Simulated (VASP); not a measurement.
# PIr2 (Fm-3m) in VASP: a series of runs

One crystal, PIr2, is run at these levels: PBEsol; tasks: relaxation of cell and atoms, relaxation of the atoms.

Everything below comes from runs of VASP 6.6.1. Logs are shortened: lines on timing, memory, paths and dates and some standing lists are left out, and cuts for length are marked.

## Step 1: The structure

Symmetry: Fm-3m, No. 225, cubic system. Conventional cell: a = 5.540 Å, b = 5.540 Å, c = 5.540 Å, α = 90.00°, β = 90.00°, γ = 90.00°. Around P (site symmetry m-3m) lie 8 Ir at 2.40 Å. Ir (site symmetry -43m) is surrounded by 4 P at 2.40 Å.

## Step 2: Relaxation of cell and atoms, PBEsol

INCAR

```
ALGO = Normal ; EDIFF = 1E-7
EDIFFG = -0.005 ; ENCUT = 600
GGA = PS ; IBRION = 2
ISIF = 3 ; ISMEAR = 1
LASPH = T ; LCHARG = F
LREAL = F ; LWAVE = F
NELM = 80 ; NSW = 90
PREC = Accurate ; SIGMA = 0.1
```

KPOINTS

```
k-points
0
Gamma
  12 12 12
```

POSCAR

```
PIr2                                    
1.0
   -0.0000000000      2.7700538579      2.7700538579
    2.7700538579     -0.0000000000      2.7700538579
    2.7700538579      2.7700538579      0.0000000000
  P               Ir            
     1     2
Direct
     0.0000000000000000    0.0000000000000000    0.0000000000000000
     0.2500000000000000    0.2500000000000000    0.2500000000000000
     0.7500000000000000    0.7500000000000000    0.7500000000000000
```

Potentials or basis: VASP PAW PBE potentials, release 64 (P, Ir).

Run with:

```sh
$ cat potpaw_PBE.64/P/POTCAR potpaw_PBE.64/Ir/POTCAR > POTCAR
$ mpirun -np 1 vasp_std > vasp.out
```

OUTCAR:

```text
EDIFF = 1E-7
   EDIFFG = -0.005
   ENCUT = 600
   GGA = PS
   IBRION = 2
   ISIF = 3
   ISMEAR = 1
   LASPH = T
   LREAL = F
   NELM = 80
   NSW = 90
   PREC = Accurate

 ion  position               nearest neighbor table
   1  0.000  0.000  0.000-   2 2.40   3 2.40   3 2.40   3 2.40   3 2.40   2 2.40   2 2.40   2 2.40

   2  0.250  0.250  0.250-   1 2.40   1 2.40   1 2.40   1 2.40   3 2.77   3 2.77   3 2.77   3 2.77
                             3 2.77   3 2.77
   3  0.750  0.750  0.750-   1 2.40   1 2.40   1 2.40   1 2.40   2 2.77   2 2.77   2 2.77   2 2.77
                             2 2.77   2 2.77

  LATTYP: Found a face centered cubic cell.
 ALAT       =     5.5401077158

  Lattice vectors:

 A1 = (   0.0000000000,   2.7700538579,   2.7700538579)
 A2 = (   2.7700538579,   0.0000000000,   2.7700538579)
 A3 = (   2.7700538579,   2.7700538579,   0.0000000000)

Analysis of symmetry for initial positions (statically):
=====================================================================
 Subroutine PRICEL returns:
 Original cell was already a primitive cell.

 Routine SETGRP: Setting up the symmetry group for a
 face centered cubic supercell.

 Subroutine GETGRP returns: Found 48 space group operations
 (whereof 48 operations were pure point group operations)
 out of a pool of 48 trial point group operations.

The static configuration has the point symmetry O_h .

Analysis of symmetry for dynamics (positions and initial velocities):
=====================================================================
 Subroutine PRICEL returns:
 Original cell was already a primitive cell.

 Routine SETGRP: Setting up the symmetry group for a
 face centered cubic supercell.

 Subroutine GETGRP returns: Found 48 space group operations
 (whereof 48 operations were pure point group operations)
 out of a pool of 48 trial point group operations.

The dynamic configuration has the point symmetry O_h .

 Subroutine INISYM returns: Found 48 space group operations
 (whereof 48 operations are pure point group operations),
 and found     1 'primitive' translations

----------------------------------------------------------------------------------------

                                     Primitive cell

  volume of cell :      42.5103

  direct lattice vectors                    reciprocal lattice vectors
     0.000000000  2.770053858  2.770053858    -0.180501906  0.180501906  0.180501906
     2.770053858  0.000000000  2.770053858     0.180501906 -0.180501906  0.180501906
     2.770053858  2.770053858  0.000000000     0.180501906  0.180501906 -0.180501906

  length of vectors
     3.917447734  3.917447734  3.917447734     0.312638471  0.312638471  0.312638471

  position of ions in fractional coordinates (direct lattice)
     0.000000000  0.000000000  0.000000000
     0.250000000  0.250000000  0.250000000
     0.750000000  0.750000000  0.750000000

  ion indices of the primitive-cell ions
   primitive index   ion index
                 1           1
                 2           2
                 3           3

----------------------------------------------------------------------------------------

 KPOINTS: k-points

Automatic generation of k-mesh.
 Grid dimensions read from file:
 generate k-points for:   12   12   12

 Generating k-lattice:

  Cartesian coordinates                     Fractional coordinates (reciprocal lattice)
    -0.015041825  0.015041825  0.015041825     0.083333333  0.000000000  0.000000000
     0.015041825 -0.015041825  0.015041825     0.000000000  0.083333333  0.000000000
     0.015041825  0.015041825 -0.015041825     0.000000000  0.000000000  0.083333333

  Length of vectors
     0.026053206  0.026053206  0.026053206

  Shift w.r.t. Gamma in fractional coordinates (k-lattice)
     0.000000000  0.000000000  0.000000000

 Subroutine IBZKPT returns following result:
 ===========================================

 Found     72 irreducible k-points:

 Following reciprocal coordinates:
            Coordinates               Weight
  0.000000  0.000000  0.000000      1.000000
  0.083333  0.000000  0.000000      8.000000
  0.166667  0.000000  0.000000      8.000000
  0.250000  0.000000  0.000000      8.000000
  0.333333  0.000000  0.000000      8.000000
  0.416667  0.000000  0.000000      8.000000
[... 16 lines left out ...]
  0.500000  0.166667  0.000000     24.000000
 -0.416667  0.166667  0.000000     24.000000
 [... further k-points ...]
   k-points           NKPTS =     72   k-points in BZ     NKDIM =     72   number of bands    NBANDS=     15
   number of dos      NEDOS =    301   number of ions     NIONS =      3
   total plane-waves  NPLWV =  32768
   dimension x,y,z NGX =    32 NGY =   32 NGZ =   32
   dimension x,y,z NGXF=    64 NGYF=   64 NGZF=   64
   ions per type =               1   2
   NGX,Y,Z   is equivalent  to a cutoff of  13.58, 13.58, 13.58 a.u.
   NGXF,Y,Z  is equivalent  to a cutoff of  27.16, 27.16, 27.16 a.u.
 SYSTEM =  unknown system
   PREC   = accura    normal or accurate (medium, high low for compatibility)
   ISTART =      0    job   : 0-new  1-cont  2-samecut
   ICHARG =      2    charge: 1-file 2-atom 10-const
   ISPIN  =      1    spin polarized calculation?
   LNONCOLLINEAR =      F non collinear calculations
   LSORBIT =      F    spin-orbit coupling
   LASPH  =      T    aspherical Exc in radial PAW
   ENCUT  =  600.0 eV  44.10 Ry    6.64 a.u.   7.82  7.82  7.82*2*pi/ulx,y,z
   NELM   =     80;   NELMIN=  2; NELMDL= -5     # of ELM steps
   EDIFF  = 0.1E-06   stopping-criterion for ELM
   LREAL  =      F    real-space projection
   EDIFFG = -.5E-02   stopping-criterion for IOM
   NSW    =     90    number of steps for IOM
   IBRION =      2    ionic relax: 0-MD 1-quasi-New 2-CG
   NFREE  =      1    steps in history (QN), initial steepest desc. (CG)
   ISIF   =      3    stress and relaxation
   ISYM   =      2    0-nonsym 1-usesym 2-fastsym
   POTIM  = 0.5000    time-step for ionic-motion
   TEBEG  =    0.0;   TEEND  =   0.0 temperature during run
   PSTRESS=    0.0 pullay stress
   NELECT =      23.0000    total number of electrons
   NUPDOWN=      -1.0000    fix difference up-down
   EMIN   =  10.00;   EMAX   =-10.00  energy-range for DOS
   EFERMI =   0.00;   METHOD = LEGACY
   ISMEAR =     1;   SIGMA  =   0.10  broadening in eV -4-tet -1-fermi 0-gaus
   EFERMI_NEDOS =   21; number of points for ismear=-14 and -15
   IALGO  =     38    algorithm
   IMIX   =      4    mixing-type and parameters
     AMIX     =   0.40;   BMIX     =  1.00
     AMIX_MAG =   1.60;   BMIX_MAG =  1.00
  volume/ion in A,a.u.               =      14.17        95.62
  Fermi-wavevector in a.u.,A,eV,Ry     =   1.333990  2.520876 24.211965  1.779529
  Thomas-Fermi vector in A             =   2.462806
   LORBIT       =      0    0 simple, 1 ext, 2 COOP (PROOUT), +10 PAW based schemes
   GGA     = PS    functional components
   LHFCALC =     F    Hartree Fock is set to
   AEXX    =    0.0000 exact exchange contribution
   IVDW    =     0    specifies the selected vdW correction
   LEPSILON=     F    determine dielectric tensor
   LRPA    =     F    only Hartree local field effects (RPA)
 conjugate gradient relaxation of ions
 non-spin polarized calculation
 Methfessel and Paxton  Order N= 1 SIGMA  =   0.10
  energy-cutoff  :      600.00
  volume of cell :       42.51
 maximum number of plane-waves:      1435
   NGX = 15   NGY = 15   NGZ = 15

 number of electron      22.9999998 magnetization

 Free energy of the ion-electron system (eV)
  ---------------------------------------------------
  ext. energy  EPLUGINS =         0.00000000
  ---------------------------------------------------
  free energy    TOTEN  =       -26.71352329 eV

  energy without entropy =      -26.71332884  energy(sigma->0) =      -26.71345847

 E-fermi :   9.7992     XC(G=0): -13.0735

 val. band max:        9.7614989714   @ k =   0.1667   0.0833   0.0000
 cond. band min:       9.8381976227   @ k =   0.4167   0.1667   0.0833
 fundamental gap:      0.0766986513
 Fermi energy:         9.7992141467

 k-point     1 :       0.0000    0.0000    0.0000
  band No.  band energies     occupation
      1      -4.7096      2.00000
      2       2.1937      2.00000
      3       2.1937      2.00000
      4       2.1937      2.00000
      5       3.8353      2.00000
      6       3.8353      2.00000
      7       9.2451      2.00000
      8       9.2451      2.00000
      9       9.2451      2.00000
     10      10.2062     -0.00000
     11      11.4003     -0.00000
     12      11.4003     -0.00000
     13      14.2174      0.00000
     14      14.2174      0.00000
     15      14.2174      0.00000

 k-point     2 :       0.0833    0.0000    0.0000
  band No.  band energies     occupation
      1      -4.6211      2.00000
      2       2.1537      2.00000
      3       2.2530      2.00000
      4       2.2530      2.00000
      5       3.9133      2.00000
      6       3.9133      2.00000
      7       9.0520      2.00000
      8       9.1248      2.00000
      9       9.1248      2.00000
     10      10.4337     -0.00000
     11      11.0260     -0.00000
     12      11.0260     -0.00000
     13      13.4675      0.00000
     14      14.1168      0.00000
     15      14.1168      0.00000
[... 365 lines left out ...]
      3       3.1017      2.00000
      4       3.6361      2.00000
      5       5.4330      2.00000
      6       5.5539      2.00000
      7       6.1349      2.00000
      8       6.8508      2.00000
      9       7.2181      2.00000
     10       8.0714      2.00000
     11       8.1359      2.00000
     12       8.3139      2.00000
     13      12.4466      0.00000
     14      13.1549      0.00000
     15      14.5871      0.00000

 k-point    24 :      -0.4167    0.1667    0.0000
  band No.  band energies     occupation
      1      -2.9962      2.00000
      2       2.1098      2.00000
      3       2.9826      2.00000
      4       3.5279      2.00000
      5       5.3681      2.00000
      6       6.0680      2.00000
      7       6.1325      2.00000
      8       6.5977      2.00000
      9       7.2179      2.00000
     10       7.7423      2.00000
     11       7.8410      2.00000
     12       8.4986      2.00000
     13      12.5541      0.00000
     14      13.1351      0.00000
     15      14.5683      0.00000

 [... further k-points ...]

------------------------ aborting loop because EDIFF is reached ----------------------------------------

  FORCE on cell =-STRESS in cart. coord.  units (eV):
  Direction    XX          YY          ZZ          XY          YZ          ZX
  --------------------------------------------------------------------------------------
  -------------------------------------------------------------------------------------
  Total        0.0004295      0.0004295      0.0004295      0.0000000      0.0000000      0.0000000
  in kB        0.0161882      0.0161882      0.0161882      0.0000000      0.0000000      0.0000000
  external PRESSURE =       0.0161882 kB  Pullay stress =       0.0000000 kB

 VOLUME and BASIS-vectors are now :
 -----------------------------------------------------------------------------
  energy-cutoff  :      600.00
  volume of cell :       42.51
      direct lattice vectors                 reciprocal lattice vectors
     0.000000000  2.770053858  2.770053858    -0.180501906  0.180501906  0.180501906
     2.770053858  0.000000000  2.770053858     0.180501906 -0.180501906  0.180501906
     2.770053858  2.770053858  0.000000000     0.180501906  0.180501906 -0.180501906

 POSITION                                       TOTAL-FORCE (eV/Angst)
 -----------------------------------------------------------------------------------
      0.00000      0.00000      0.00000         0.000000      0.000000      0.000000
      1.38503      1.38503      1.38503         0.000000     -0.000000     -0.000000
      4.15508      4.15508      4.15508        -0.000000      0.000000      0.000000
 -----------------------------------------------------------------------------------
    total drift:                               -0.000000     -0.000000      0.000000

  FREE ENERGIE OF THE ION-ELECTRON SYSTEM (eV)
  ---------------------------------------------------
  free  energy   TOTEN  =       -26.7135232892 eV

  energy  without entropy=      -26.7133288356  energy(sigma->0) =      -26.71345847

 reached required accuracy - stopping structural energy minimisation
```

It took 18 s on 1 thread of Intel Xeon 6975P-C (Granite Rapids), shared host; peak memory 0.21 GiB.

Results:

```
Free energy             : -26.7135 eV
Pressure after relaxing : 0.0 GPa
Band gap on the k mesh  : none (metal or under the smearing width)
```

Final structure:
```cif
data_structure
_symmetry_space_group_name_H-M 'P 1'
_symmetry_Int_Tables_number 1
_cell_length_a 3.9174
_cell_length_b 3.9174
_cell_length_c 3.9174
_cell_angle_alpha 60.000
_cell_angle_beta 60.000
_cell_angle_gamma 60.000
_cell_volume 42.51
loop_
_atom_site_label
_atom_site_type_symbol
_atom_site_fract_x
_atom_site_fract_y
_atom_site_fract_z
_atom_site_occupancy
P1 P 0.00000 0.00000 0.00000 1
Ir1 Ir 0.25000 0.25000 0.25000 1
Ir2 Ir 0.75000 0.75000 0.75000 1
```

Levels at points of the mesh, in eV from the Fermi level:
```csv
k point,band 10,band 11,band 12,band 13,band 14,band 15
"(0.00, 0.00, 0.00)",0.41,1.60,1.60,4.42,4.42,4.42
"(0.50, 0.00, 0.00)",-2.63,-2.63,-2.52,3.75,4.39,4.39
"(0.50, 0.50, 0.00)",-0.90,-0.90,-0.08,1.45,1.71,5.40
```

Caveat: the relaxation stopped at its first step, so nothing moved; the PAW data sets were made with another functional, which shifts forces and pressure a little. Spin-orbit coupling is left out, which matters for the levels of Ir.

## Step 3: Relaxation of the atoms, PBEsol (a relaxed cell with its volume scaled by 0.94)

INCAR

```
ALGO = Normal ; EDIFF = 1E-7
EDIFFG = -0.01 ; ENCUT = 600
GGA = PS ; IBRION = 2
ISIF = 2 ; ISMEAR = 1
LASPH = T ; LCHARG = F
LREAL = F ; LWAVE = F
NELM = 80 ; NSW = 40
PREC = Accurate ; SIGMA = 0.1
```

KPOINTS is that of step 2.

POSCAR

```
PIr2                                    
1.0
    0.0000000000      2.7135062796      2.7135062796
    2.7135062796      0.0000000000      2.7135062796
    2.7135062796      2.7135062796      0.0000000000
  P               Ir            
     1     2
Direct
     0.0000000000000000    0.0000000000000000    0.0000000000000000
     0.2500000000000000    0.2500000000000000    0.2500000000000000
     0.7500000000000000    0.7500000000000000    0.7500000000000000
```

Potentials or basis: VASP PAW PBE potentials, release 64 (P, Ir).

Run with:

```sh
$ cat potpaw_PBE.64/P/POTCAR potpaw_PBE.64/Ir/POTCAR > POTCAR
$ mpirun -np 1 vasp_std > vasp.out
```

Run time: 17 s. Hardware: 1 thread of Intel Xeon 6975P-C (Granite Rapids), shared host; peak memory 0.21 GiB.

Results (log left out):

```
Free energy             : -26.5480 eV
Pressure after relaxing : 22.1 GPa
Band gap on the k mesh  : none (metal or under the smearing width)
```

Final structure:
```cif
data_structure
_symmetry_space_group_name_H-M 'P 1'
_symmetry_Int_Tables_number 1
_cell_length_a 3.8375
_cell_length_b 3.8375
_cell_length_c 3.8375
_cell_angle_alpha 60.000
_cell_angle_beta 60.000
_cell_angle_gamma 60.000
_cell_volume 39.96
loop_
_atom_site_label
_atom_site_type_symbol
_atom_site_fract_x
_atom_site_fract_y
_atom_site_fract_z
_atom_site_occupancy
P1 P 0.00000 0.00000 0.00000 1
Ir1 Ir 0.25000 0.25000 0.25000 1
Ir2 Ir 0.75000 0.75000 0.75000 1
```

Levels at points of the mesh, in eV from the Fermi level:
```csv
k point,band 8,band 9,band 10,band 11,band 12,band 13,band 14,band 15
"(0.00, 0.00, 0.00)",-0.59,-0.59,0.54,1.81,1.81,4.73,4.73,4.73
"(0.50, 0.00, 0.00)",-3.12,-3.12,-2.88,-2.88,-2.75,4.28,4.79,4.79
"(0.50, 0.50, 0.00)",-2.70,-2.70,-1.03,-1.03,-0.05,1.64,1.91,5.85
```

Caveat: the relaxation stopped at its first step, so nothing moved; the PAW data sets were made with another functional, which shifts forces and pressure a little.

## Step 4: Relaxation of the atoms, PBEsol (a relaxed cell with its volume scaled by 0.96)

INCAR is that of step 3.

KPOINTS is that of step 3.

POSCAR

```
PIr2                                    
1.0
    0.0000000000      2.7326161084      2.7326161084
    2.7326161084      0.0000000000      2.7326161084
    2.7326161084      2.7326161084      0.0000000000
  P               Ir            
     1     2
Direct
     0.0000000000000000    0.0000000000000000    0.0000000000000000
     0.2500000000000000    0.2500000000000000    0.2500000000000000
     0.7500000000000000    0.7500000000000000    0.7500000000000000
```

Run with:

```sh
$ cat potpaw_PBE.64/P/POTCAR potpaw_PBE.64/Ir/POTCAR > POTCAR
$ mpirun -np 1 vasp_std > vasp.out
```

Run time: 17 s. Hardware: 1 thread of Intel Xeon 6975P-C (Granite Rapids), shared host; peak memory 0.21 GiB.

It converged, with:

- Free energy: -26.6430 eV
- Pressure after relaxing: 13.8 GPa
- Band gap on the k mesh: none (metal or under the smearing width)

Final structure:
```
P Ir
1.0
     0.00000    2.73262    2.73262
     2.73262    0.00000    2.73262
     2.73262    2.73262    0.00000
P Ir
1 2
Direct
  0.00000 0.00000 0.00000
  0.25000 0.25000 0.25000
  0.75000 0.75000 0.75000
```

Levels at points of the mesh, in eV from the Fermi level:
```csv
k point,band 10,band 11,band 12,band 13,band 14,band 15
"(0.00, 0.00, 0.00)",0.50,1.73,1.73,4.62,4.62,4.62
"(0.50, 0.00, 0.00)",-2.79,-2.79,-2.67,4.09,4.65,4.65
"(0.50, 0.50, 0.00)",-0.99,-0.99,-0.06,1.57,1.84,5.69
```

Caveat: the relaxation stopped at its first step, so nothing moved; the PAW data sets were made with another functional, which shifts forces and pressure a little. The run has no spin-orbit coupling, so splittings on Ir are missing.

(Part 1 of 2 ends here.)
